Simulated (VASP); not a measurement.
# LaMg in VASP: a series of runs

Runs on LaMg. Level: r2SCAN. Tasks: single point.

All numbers are computed with VASP 6.6.1; they aren't measurements. Logs are shortened: lines on timing, memory, paths and dates and some standing lists are left out, and cuts for length are marked.

### 1 The cell of the first run

It takes space group Pmm2 (No. 25, orthorhombic). Conventional cell: a = 3.801 Å, b = 5.615 Å, c = 5.789 Å, α = 90.00°, β = 90.00°, γ = 90.00°. La (site symmetry mm2) has 8 Mg at 3.40 to 3.53 Å and 6 La at 3.56 to 4.56 Å within 4.6 Å. Within 4.6 Å of La (site symmetry mm2) lie 8 Mg at 3.36 to 3.56 Å and 6 La at 3.56 to 4.56 Å. Mg (site symmetry mm2) has 8 La at 3.36 to 3.56 Å and 6 Mg at 3.59 to 4.53 Å within 4.6 Å. Within 4.6 Å of Mg (site symmetry mm2) lie 8 La at 3.40 to 3.53 Å and 6 Mg at 3.59 to 4.53 Å.

### 2 Single point, r2SCAN

POSCAR reads:

```
LaMg
1.0
    5.6154730000      0.0000000000      0.0000000000
    0.0000000000      3.8014590000      0.0000000000
    0.0000000000      0.0000000000      5.7890110000
La Mg
2 2
Direct
    0.7500000000      0.0000000000      0.7931030000
    0.2500000000      0.0000000000      0.1723487844
    0.2500000000      0.5000000000      0.6932410000
    0.7500000000      0.5000000000      0.3067590000
```

INCAR.step1 reads:

```
ALGO = Normal
EDIFF = 1E-4
ENCUT = 520
GGA = PE
ISMEAR = -1
LASPH = T
LCHARG = F
LREAL = F
LWAVE = T
NBANDS = 21
NELM = 60
PREC = Accurate
SIGMA = 0.1
```

INCAR.step2 reads:

```
ALGO = Normal
EDIFF = 1E-6
ENCUT = 520
ISIF = 2
ISMEAR = -1
ISTART = 1
LASPH = T
LCHARG = F
LMIXTAU = T
LREAL = F
LWAVE = F
METAGGA = R2SCAN
NBANDS = 21
NELM = 60
PREC = Accurate
SIGMA = 0.1
```

KPOINTS reads:

```
k-points
0
Gamma
  5 7 5
```

Potentials or basis: VASP PAW PBE potentials, release 64 (La, Mg).

Launch:

```sh
$ cat potpaw_PBE.64/La/POTCAR potpaw_PBE.64/Mg/POTCAR > POTCAR
$ cp INCAR.step1 INCAR
$ mpirun -np 1 vasp_std > vasp.out
$ cp INCAR.step2 INCAR
$ mpirun -np 1 vasp_std > vasp.out
```

OUTCAR:

```text
EDIFF = 1E-6
   ENCUT = 520
   ISIF = 2
   ISMEAR = -1
   ISTART = 1
   LASPH = T
   LREAL = F
   METAGGA = R2SCAN
   NELM = 60
   PREC = Accurate

 ion  position               nearest neighbor table
   1  0.750  0.000  0.793-   4 3.40   4 3.40   3 3.44   3 3.44   3 3.44   3 3.44   4 3.53   4 3.53
                             2 3.56   2 3.56
   2  0.250  0.000  0.172-   3 3.36   3 3.36   4 3.48   4 3.48   4 3.48   4 3.48   1 3.56   1 3.56
                             3 3.56   3 3.56
   3  0.250  0.500  0.693-   2 3.36   2 3.36   1 3.44   1 3.44   1 3.44   1 3.44   2 3.56   2 3.56
                             4 3.59   4 3.59
   4  0.750  0.500  0.307-   1 3.40   1 3.40   2 3.48   2 3.48   2 3.48   2 3.48   1 3.53   1 3.53
                             3 3.59   3 3.59

  LATTYP: Found a simple orthorhombic cell.
 ALAT       =     3.8014590000
 B/A-ratio  =     1.4771888898
 C/A-ratio  =     1.5228392572

  Lattice vectors:

 A1 = (   0.0000000000,  -3.8014590000,   0.0000000000)
 A2 = (   5.6154730000,   0.0000000000,   0.0000000000)
 A3 = (   0.0000000000,   0.0000000000,   5.7890110000)

Analysis of symmetry for initial positions (statically):
=====================================================================
 Subroutine PRICEL returns:
 Original cell was already a primitive cell.

 Routine SETGRP: Setting up the symmetry group for a
 simple orthorhombic supercell.

 Subroutine GETGRP returns: Found  4 space group operations
 (whereof  2 operations were pure point group operations)
 out of a pool of  8 trial point group operations.

The static configuration has the point symmetry C_1h.
 The point group associated with its full space group is C_2v.

Analysis of symmetry for dynamics (positions and initial velocities):
=====================================================================
 Subroutine PRICEL returns:
 Original cell was already a primitive cell.

 Routine SETGRP: Setting up the symmetry group for a
 simple orthorhombic supercell.

 Subroutine GETGRP returns: Found  4 space group operations
 (whereof  2 operations were pure point group operations)
 out of a pool of  8 trial point group operations.

The dynamic configuration has the point symmetry C_1h.
 The point group associated with its full space group is C_2v.

 Subroutine INISYM returns: Found  4 space group operations
 (whereof  2 operations are pure point group operations),
 and found     1 'primitive' translations

----------------------------------------------------------------------------------------

                                     Primitive cell

  volume of cell :     123.5780

  direct lattice vectors                    reciprocal lattice vectors
     5.615473000  0.000000000  0.000000000     0.178079389  0.000000000  0.000000000
     0.000000000  3.801459000  0.000000000     0.000000000  0.263056895  0.000000000
     0.000000000  0.000000000  5.789011000     0.000000000  0.000000000  0.172741078

  length of vectors
     5.615473000  3.801459000  5.789011000     0.178079389  0.263056895  0.172741078

  position of ions in fractional coordinates (direct lattice)
     0.750000000  0.000000000  0.793103000
     0.250000000  0.000000000  0.172348784
     0.250000000  0.500000000  0.693241000
     0.750000000  0.500000000  0.306759000

  ion indices of the primitive-cell ions
   primitive index   ion index
                 1           1
                 2           2
                 3           3
                 4           4

----------------------------------------------------------------------------------------

 KPOINTS: k-points

Automatic generation of k-mesh.
 Grid dimensions read from file:
 generate k-points for:    5    7    5

 Generating k-lattice:

  Cartesian coordinates                     Fractional coordinates (reciprocal lattice)
     0.035615878  0.000000000  0.000000000     0.200000000  0.000000000  0.000000000
     0.000000000  0.037579556  0.000000000     0.000000000  0.142857143  0.000000000
     0.000000000  0.000000000  0.034548216     0.000000000  0.000000000  0.200000000

  Length of vectors
     0.035615878  0.037579556  0.034548216

  Shift w.r.t. Gamma in fractional coordinates (k-lattice)
     0.000000000  0.000000000  0.000000000

 Subroutine IBZKPT returns following result:
 ===========================================

 Found     36 irreducible k-points:

 Following reciprocal coordinates:
            Coordinates               Weight
  0.000000  0.000000  0.000000      1.000000
  0.200000  0.000000  0.000000      2.000000
  0.400000  0.000000  0.000000      2.000000
  0.000000  0.142857  0.000000      2.000000
  0.200000  0.142857  0.000000      4.000000
  0.400000  0.142857  0.000000      4.000000
[... 16 lines left out ...]
  0.200000  0.428571  0.200000      8.000000
  0.400000  0.428571  0.200000      8.000000
 [... further k-points ...]
   k-points           NKPTS =     36   k-points in BZ     NKDIM =     36   number of bands    NBANDS=     21
   number of dos      NEDOS =    301   number of ions     NIONS =      4
   total plane-waves  NPLWV =  56448
   dimension x,y,z NGX =    42 NGY =   28 NGZ =   48
   dimension x,y,z NGXF=    84 NGYF=   56 NGZF=   96
   ions per type =               2   2
   NGX,Y,Z   is equivalent  to a cutoff of  12.43, 12.24, 13.78 a.u.
   NGXF,Y,Z  is equivalent  to a cutoff of  24.87, 24.49, 27.57 a.u.
 SYSTEM =  unknown system
   PREC   = accura    normal or accurate (medium, high low for compatibility)
   ISTART =      1    job   : 0-new  1-cont  2-samecut
   ICHARG =      0    charge: 1-file 2-atom 10-const
   ISPIN  =      1    spin polarized calculation?
   LNONCOLLINEAR =      F non collinear calculations
   LSORBIT =      F    spin-orbit coupling
   LASPH  =      T    aspherical Exc in radial PAW
   ENCUT  =  520.0 eV  38.22 Ry    6.18 a.u.  10.44  7.07 10.76*2*pi/ulx,y,z
   NELM   =     60;   NELMIN=  2; NELMDL=  0     # of ELM steps
   EDIFF  = 0.1E-05   stopping-criterion for ELM
   LREAL  =      F    real-space projection
   EDIFFG = 0.1E-04   stopping-criterion for IOM
   NSW    =      0    number of steps for IOM
   IBRION =     -1    ionic relax: 0-MD 1-quasi-New 2-CG
   NFREE  =      0    steps in history (QN), initial steepest desc. (CG)
   ISIF   =      2    stress and relaxation
   ISYM   =      2    0-nonsym 1-usesym 2-fastsym
   POTIM  = 0.5000    time-step for ionic-motion
   TEBEG  =    0.0;   TEEND  =   0.0 temperature during run
   PSTRESS=    0.0 pullay stress
   NELECT =      26.0000    total number of electrons
   NUPDOWN=      -1.0000    fix difference up-down
   EMIN   =  10.00;   EMAX   =-10.00  energy-range for DOS
   EFERMI =   0.00;   METHOD = LEGACY
   ISMEAR =    -1;   SIGMA  =   0.10  broadening in eV -4-tet -1-fermi 0-gaus
   EFERMI_NEDOS =   21; number of points for ismear=-14 and -15
   IALGO  =     38    algorithm
   IMIX   =      4    mixing-type and parameters
     AMIX     =   0.40;   BMIX     =  1.00
     AMIX_MAG =   1.60;   BMIX_MAG =  1.00
  volume/ion in A,a.u.               =      30.89       208.49
  Fermi-wavevector in a.u.,A,eV,Ry     =   0.973686  1.840000 12.899200  0.948064
  Thomas-Fermi vector in A             =   2.104085
   LORBIT       =      0    0 simple, 1 ext, 2 COOP (PROOUT), +10 PAW based schemes
   METAGGA = R2SCAN    functional components
   LHFCALC =     F    Hartree Fock is set to
   AEXX    =    0.0000 exact exchange contribution
   IVDW    =     0    specifies the selected vdW correction
   LEPSILON=     F    determine dielectric tensor
   LRPA    =     F    only Hartree local field effects (RPA)
 non-spin polarized calculation
  energy-cutoff  :      520.00
  volume of cell :      123.58
 maximum number of plane-waves:      3349
 NGX is ok and might be reduce to    42
   NGX = 21   NGY = 15   NGZ = 21

 number of electron      25.9999999 magnetization

 Free energy of the ion-electron system (eV)
  ---------------------------------------------------
  ext. energy  EPLUGINS =         0.00000000
  ---------------------------------------------------
  free energy    TOTEN  =       -68.24750192 eV

  energy without entropy =      -68.10866821  energy(sigma->0) =      -68.17808506

 E-fermi :   5.6048     XC(G=0):  -9.6494

 val. band max:        5.5969432170   @ k =   0.2000   0.1429   0.2000
 cond. band min:       5.6209321176   @ k =   0.4000   0.1429   0.2000
 fundamental gap:      0.0239889006
 Fermi energy:         5.6047594609

 k-point     1 :       0.0000    0.0000    0.0000
  band No.  band energies     occupation
      1     -28.5962      2.00000
      2     -28.4653      2.00000
      3     -12.2250      2.00000
      4     -12.0620      2.00000
      5     -11.6446      2.00000
      6     -11.5322      2.00000
[... 13 lines left out ...]
     20       7.5971      0.00000
     21       7.6225      0.00000

 k-point     2 :       0.2000    0.0000    0.0000
  band No.  band energies     occupation
      1     -28.5846      2.00000
      2     -28.4770      2.00000
      3     -12.2163      2.00000
      4     -12.0772      2.00000
      5     -11.6332      2.00000
      6     -11.5510      2.00000
[... 13 lines left out ...]
     20       7.5904      0.00000
     21       7.6253      0.00000

 k-point     3 :       0.4000    0.0000    0.0000
  band No.  band energies     occupation
      1     -28.5564      2.00000
      2     -28.5053      2.00000
      3     -12.1814      2.00000
      4     -12.1239      2.00000
      5     -11.6109      2.00000
      6     -11.5840      2.00000
[... 13 lines left out ...]
     20       7.5643      0.00000
     21       7.6300      0.00000
[... 457 lines left out ...]
 k-point    23 :       0.2000    0.4286    0.2000
  band No.  band energies     occupation
      1     -28.5264      2.00000
      2     -28.4246      2.00000
      3     -12.1720      2.00000
      4     -12.1226      2.00000
      5     -12.0119      2.00000
      6     -11.9723      2.00000
[... 13 lines left out ...]
     20       7.5656      0.00000
     21       7.5860      0.00000

 k-point    24 :       0.4000    0.4286    0.2000
  band No.  band energies     occupation
      1     -28.5002      2.00000
      2     -28.4509      2.00000
      3     -12.1250      2.00000
      4     -12.1092      2.00000
      5     -12.0568      2.00000
      6     -12.0456      2.00000
[... 13 lines left out ...]
     20       7.5531      0.00000
     21       7.5961      0.00000

 [... further k-points ...]

------------------------ aborting loop because EDIFF is reached ----------------------------------------

  FORCE on cell =-STRESS in cart. coord.  units (eV):
  Direction    XX          YY          ZZ          XY          YZ          ZX
  --------------------------------------------------------------------------------------
  -------------------------------------------------------------------------------------
  Total        0.1560152      0.2512107      0.3277188      0.0000000      0.0000000      0.0000000
  in kB        2.0227230      3.2569243      4.2488451      0.0000000      0.0000000      0.0000000
  external PRESSURE =       3.1761641 kB  Pullay stress =       0.0000000 kB

 VOLUME and BASIS-vectors are now :
 -----------------------------------------------------------------------------
  energy-cutoff  :      520.00
  volume of cell :      123.58
      direct lattice vectors                 reciprocal lattice vectors
     5.615473000  0.000000000  0.000000000     0.178079389  0.000000000  0.000000000
     0.000000000  3.801459000  0.000000000     0.000000000  0.263056895  0.000000000
     0.000000000  0.000000000  5.789011000     0.000000000  0.000000000  0.172741078

 POSITION                                       TOTAL-FORCE (eV/Angst)
 -----------------------------------------------------------------------------------
      4.21160      0.00000      4.59128         0.000000      0.000000     -0.061685
      1.40387      0.00000      0.99773         0.000000      0.000000      0.677268
      1.40387      1.90073      4.01318         0.000000      0.000000     -0.535512
      4.21160      1.90073      1.77583         0.000000      0.000000     -0.080071
 -----------------------------------------------------------------------------------
    total drift:                                0.000000     -0.000000      0.001666

  FREE ENERGIE OF THE ION-ELECTRON SYSTEM (eV)
  ---------------------------------------------------
  free  energy   TOTEN  =       -68.2475019183 eV

  energy  without entropy=      -68.1086682100  energy(sigma->0) =      -68.17808506
```

Run time: 3.4 min. Hardware: 1 thread of Intel Xeon 6975P-C (Granite Rapids), shared host; peak memory 0.31 GiB.

What came out:

```yaml
Free_energy: -68.2475 eV
Pressure: 0.3 GPa
Largest_force: 0.677 eV/Å
Band_gap_on_the_k_mesh: zero (bands 13 and 14 overlap by 0.70 eV)
```

Forces on the atoms (eV/Å):
```
La   0.000  0.000 -0.062
La   0.000  0.000  0.677
Mg   0.000  0.000 -0.536
Mg   0.000  0.000 -0.080
```

Caveat: the PAW data sets were made with another functional, which shifts forces and pressure a little; spin-orbit coupling is left out, which moves the levels of the heavy elements.

[end of part 1 of 3]

The gap in the log of VASP goes by the Fermi energy; the results here count the filled bands.